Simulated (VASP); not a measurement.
# Co3W (Pm-3m) in VASP: notebook

Co3W is run at these levels: PBEsol; tasks: single point.

Program: VASP 6.6.1. These are calculated values, not measurements. Logs are shortened: lines on timing, memory, paths and dates and some standing lists are left out, and cuts for length are marked.

## (1) The cell of the first run

Symmetry: Pm-3m, No. 221, cubic system. Conventional cell: a = 3.567 Å, b = 3.567 Å, c = 3.567 Å, α = 90.00°, β = 90.00°, γ = 90.00°. Co (site symmetry 4/mmm) has 8 Co at 2.52 Å and 4 W at 2.52 Å within 3.3 Å. W (site symmetry m-3m) has 12 Co at 2.52 Å within 3.3 Å.

## (2) Single point, PBEsol, collinear spin, ferromagnetic start

The input, INCAR:

```
PREC     = Accurate       # precision mode
ENCUT    = 520            # plane-wave cutoff, eV
EDIFF    = 1E-7           # SCF threshold, eV
ISMEAR   = 0              # smearing method
SIGMA    = 0.1            # smearing width, eV
LREAL    = False          # projectors in reciprocal space
LASPH    = True           # aspherical terms in the spheres
NELM     = 150            # most SCF steps
ALGO     = Normal         # electronic algorithm
ISIF     = 2              # what is computed and relaxed
LWAVE    = False          # write WAVECAR
LCHARG   = False          # write CHGCAR
ISPIN    = 2              # spin polarisation
MAGMOM   = -3 -3 -3 0     # initial moments
LORBIT   = 11             # projections on sites
LMAXMIX  = 4              # l up to which the mixer works
GGA      = PS             # functional
NBANDS   = 32             # bands
```

The input, KPOINTS:

```
Automatic mesh
0
Gamma
  6 6 6
```

The input, POSCAR:

```
Co3W
1.0
    3.5668730067      0.0000000000      0.0000000000
    0.0000000000      3.5668730067      0.0000000000
    0.0000000000      0.0000000000      3.5668730067
Co W
3 1
Direct
    0.5000000000      0.5000000000      0.0000000000
    0.5000000000      0.0000000000      0.5000000000
    0.0000000000      0.5000000000      0.5000000000
    0.0000000000      0.0000000000      0.0000000000
```

Potentials or basis: VASP PAW PBE potentials, release 64 (Co, W_sv).

On the command line:

```sh
> cat potpaw_PBE.64/Co/POTCAR potpaw_PBE.64/W_sv/POTCAR > POTCAR
> mpirun -np 1 vasp_std > vasp.out
```

OUTCAR:

```text
PREC = Accurate
   ENCUT = 520
   EDIFF = 1E-7
   ISMEAR = 0
   LREAL = False
   LASPH = True
   NELM = 150
   ISIF = 2
   ISPIN = 2
   LORBIT = 11
   GGA = PS

 ion  position               nearest neighbor table
   1  0.500  0.500  0.000-   2 2.52   3 2.52   4 2.52   2 2.52   3 2.52   2 2.52   4 2.52   2 2.52
                             3 2.52   4 2.52   3 2.52   4 2.52
   2  0.500  0.000  0.500-   1 2.52   3 2.52   4 2.52   1 2.52   4 2.52   1 2.52   3 2.52   1 2.52
                             3 2.52   4 2.52   4 2.52   3 2.52
   3  0.000  0.500  0.500-   1 2.52   2 2.52   4 2.52   1 2.52   4 2.52   2 2.52   4 2.52   4 2.52
                             1 2.52   2 2.52   1 2.52   2 2.52
   4  0.000  0.000  0.000-   1 2.52   2 2.52   3 2.52   2 2.52   3 2.52   1 2.52   3 2.52   3 2.52
                             1 2.52   2 2.52   2 2.52   1 2.52

  LATTYP: Found a simple cubic cell.
 ALAT       =     3.5668730067

  Lattice vectors:

 A1 = (   3.5668730067,   0.0000000000,   0.0000000000)
 A2 = (   0.0000000000,   3.5668730067,   0.0000000000)
 A3 = (   0.0000000000,   0.0000000000,   3.5668730067)

Analysis of symmetry for initial positions (statically):
=====================================================================
 Subroutine PRICEL returns:
 Original cell was already a primitive cell.

 Routine SETGRP: Setting up the symmetry group for a
 simple cubic supercell.

 Subroutine GETGRP returns: Found 48 space group operations
 (whereof 48 operations were pure point group operations)
 out of a pool of 48 trial point group operations.

The static configuration has the point symmetry O_h .

Analysis of symmetry for dynamics (positions and initial velocities):
=====================================================================
 Subroutine PRICEL returns:
 Original cell was already a primitive cell.

 Routine SETGRP: Setting up the symmetry group for a
 simple cubic supercell.

 Subroutine GETGRP returns: Found 48 space group operations
 (whereof 48 operations were pure point group operations)
 out of a pool of 48 trial point group operations.

The dynamic configuration has the point symmetry O_h .

Analysis of structural, dynamic, and magnetic symmetry:
=====================================================================
 Subroutine PRICEL returns:
 Original cell was already a primitive cell.

 Routine SETGRP: Setting up the symmetry group for a
 simple cubic supercell.

 Subroutine GETGRP returns: Found 48 space group operations
 (whereof 48 operations were pure point group operations)
 out of a pool of 48 trial point group operations.

The overall configuration has the point symmetry O_h .

 Subroutine INISYM returns: Found 48 space group operations
 (whereof 48 operations are pure point group operations),
 and found     1 'primitive' translations

----------------------------------------------------------------------------------------

                                     Primitive cell

  volume of cell :      45.3798

  direct lattice vectors                    reciprocal lattice vectors
     3.566873007  0.000000000  0.000000000     0.280357612  0.000000000  0.000000000
     0.000000000  3.566873007  0.000000000     0.000000000  0.280357612  0.000000000
     0.000000000  0.000000000  3.566873007     0.000000000  0.000000000  0.280357612

  length of vectors
     3.566873007  3.566873007  3.566873007     0.280357612  0.280357612  0.280357612

  position of ions in fractional coordinates (direct lattice)
     0.500000000  0.500000000  0.000000000
     0.500000000  0.000000000  0.500000000
     0.000000000  0.500000000  0.500000000
     0.000000000  0.000000000  0.000000000

  ion indices of the primitive-cell ions
   primitive index   ion index
                 1           1
                 2           2
                 3           3
                 4           4

----------------------------------------------------------------------------------------

 KPOINTS: Automatic mesh

Automatic generation of k-mesh.
 Grid dimensions read from file:
[... 46 lines left out ...]
   LHFCALC =     F    Hartree Fock is set to
   AEXX    =    0.0000 exact exchange contribution
   IVDW    =     0    specifies the selected vdW correction
   LEPSILON=     F    determine dielectric tensor
   LRPA    =     F    only Hartree local field effects (RPA)
 spin polarized calculation
 Gauss-broadening in eV      SIGMA  =   0.10
  energy-cutoff  :      520.00
  volume of cell :       45.38
 maximum number of plane-waves:      1233
 NGX is ok and might be reduce to    28
   NGX = 13   NGY = 13   NGZ = 13

 number of electron      41.0000029 magnetization       0.1693291

 number of electron      41.0000030 magnetization      -0.5543398

 Free energy of the ion-electron system (eV)
  ---------------------------------------------------
  ext. energy  EPLUGINS =         0.00000000
  ---------------------------------------------------
  free energy    TOTEN  =       -37.39333393 eV

  energy without entropy =      -37.37656454  energy(sigma->0) =      -37.38494924

 E-fermi :  11.3974     XC(G=0): -14.0266

 val. band max:       11.3847245478   @ k =   0.1667   0.1667   0.0000
 cond. band min:      11.4066334862   @ k =   0.1667   0.1667   0.0000
 fundamental gap:      0.0219089384
 Fermi energy:        11.3973875989

 spin component 1

 k-point     1 :       0.0000    0.0000    0.0000
  band No.  band energies     occupation
      1     -63.0376      1.00000
      2     -27.2347      1.00000
      3     -27.2347      1.00000
      4     -27.2347      1.00000
      5       1.8458      1.00000
      6       5.4326      1.00000
[... 689 lines left out ...]
     31      21.4018      0.00000
     32      21.4018      0.00000
 Fermi energy:        11.3973875989

 spin component 2

 k-point     1 :       0.0000    0.0000    0.0000
  band No.  band energies     occupation
      1     -63.0056      1.00000
      2     -27.1920      1.00000
      3     -27.1920      1.00000
      4     -27.1920      1.00000
      5       1.8608      1.00000
      6       5.3910      1.00000
[... 689 lines left out ...]
     31      21.3542      0.00000
     32      21.3542      0.00000

------------------------ aborting loop because EDIFF is reached ----------------------------------------

  FORCE on cell =-STRESS in cart. coord.  units (eV):
  Direction    XX          YY          ZZ          XY          YZ          ZX
  --------------------------------------------------------------------------------------
  -------------------------------------------------------------------------------------
  Total       -1.2597134     -1.2597134     -1.2597134     -0.0000000     -0.0000000      0.0000000
  in kB      -44.4753510    -44.4753510    -44.4753510     -0.0000000     -0.0000000      0.0000000
  external PRESSURE =     -44.4753510 kB  Pullay stress =       0.0000000 kB

 VOLUME and BASIS-vectors are now :
 -----------------------------------------------------------------------------
  energy-cutoff  :      520.00
  volume of cell :       45.38
      direct lattice vectors                 reciprocal lattice vectors
     3.566873007  0.000000000  0.000000000     0.280357612  0.000000000  0.000000000
     0.000000000  3.566873007  0.000000000     0.000000000  0.280357612  0.000000000
     0.000000000  0.000000000  3.566873007     0.000000000  0.000000000  0.280357612

 POSITION                                       TOTAL-FORCE (eV/Angst)
 -----------------------------------------------------------------------------------
      1.78344      1.78344      0.00000         0.000000      0.000000      0.000000
      1.78344      0.00000      1.78344         0.000000      0.000000      0.000000
      0.00000      1.78344      1.78344         0.000000      0.000000      0.000000
      0.00000      0.00000      0.00000         0.000000      0.000000      0.000000
 -----------------------------------------------------------------------------------
    total drift:                                0.000000      0.000000      0.000000

  FREE ENERGIE OF THE ION-ELECTRON SYSTEM (eV)
  ---------------------------------------------------
  free  energy   TOTEN  =       -37.3933339270 eV

  energy  without entropy=      -37.3765645430  energy(sigma->0) =      -37.38494924

 total charge

# of ion       s       p       d       tot
------------------------------------------
    1        0.516   0.601   7.379   8.496
    2        0.516   0.601   7.379   8.496
    3        0.516   0.601   7.379   8.496
    4        2.450   6.336   3.299  12.085
--------------------------------------------------
tot          3.997   8.141  25.437  37.575

 magnetization (x)

# of ion       s       p       d       tot
------------------------------------------
    1        0.002   0.008  -0.228  -0.218
    2        0.002   0.008  -0.228  -0.218
    3        0.002   0.008  -0.228  -0.218
    4        0.003   0.009   0.067   0.078
--------------------------------------------------
tot          0.009   0.031  -0.616  -0.575
```

Run time: 37 s. Hardware: 1 thread of Intel Xeon 6975P-C (Granite Rapids), shared host; peak memory 0.19 GiB.

Results:

- Free energy: -37.3933 eV
- Pressure: -4.4 GPa
- Net moment: -0.55 μB per cell
- Site moments: Co -0.22; W +0.08 μB
- Valence electrons inside the program's atomic spheres: Co 8.50; W 12.09

Levels at points of the mesh, in eV from the Fermi level:
Spin up:
```tsv
k point	band 16	band 17	band 18	band 19	band 20	band 21	band 22	band 23	band 24	band 25
(0.00, 0.00, 0.00)	-0.40	0.13	0.52	0.52	0.52	1.98	1.98	2.73	2.73	2.73
(0.50, 0.00, 0.00)	-1.11	-0.94	-0.94	-0.91	-0.19	0.08	0.08	0.52	1.14	1.19
(0.50, 0.50, 0.00)	-2.30	-1.27	-1.10	-1.10	-0.90	-0.55	0.71	0.71	1.01	1.86
(0.50, 0.50, 0.50)	-1.77	-0.52	0.17	0.17	0.17	0.25	0.25	0.25	1.70	1.70
```
Spin down:
```tsv
k point	band 17	band 18	band 19	band 20	band 21	band 22	band 23	band 24	band 25	band 26
(0.00, 0.00, 0.00)	-0.12	0.19	0.19	0.19	1.86	1.86	2.74	2.74	2.74	3.28
(0.50, 0.00, 0.00)	-1.17	-1.17	-1.11	-0.37	-0.06	-0.06	0.19	1.00	1.23	3.11
(0.50, 0.50, 0.00)	-1.49	-1.26	-1.26	-1.07	-0.86	0.58	0.58	1.07	1.65	1.65
(0.50, 0.50, 0.50)	-0.52	-0.05	-0.05	-0.05	0.19	0.19	0.19	1.51	1.51	1.51
```

Caveat: the PAW data sets were made with another functional, which shifts forces and pressure a little; spin-orbit coupling is left out, which moves the levels of the heavy elements.

[end of part 1 of 2]
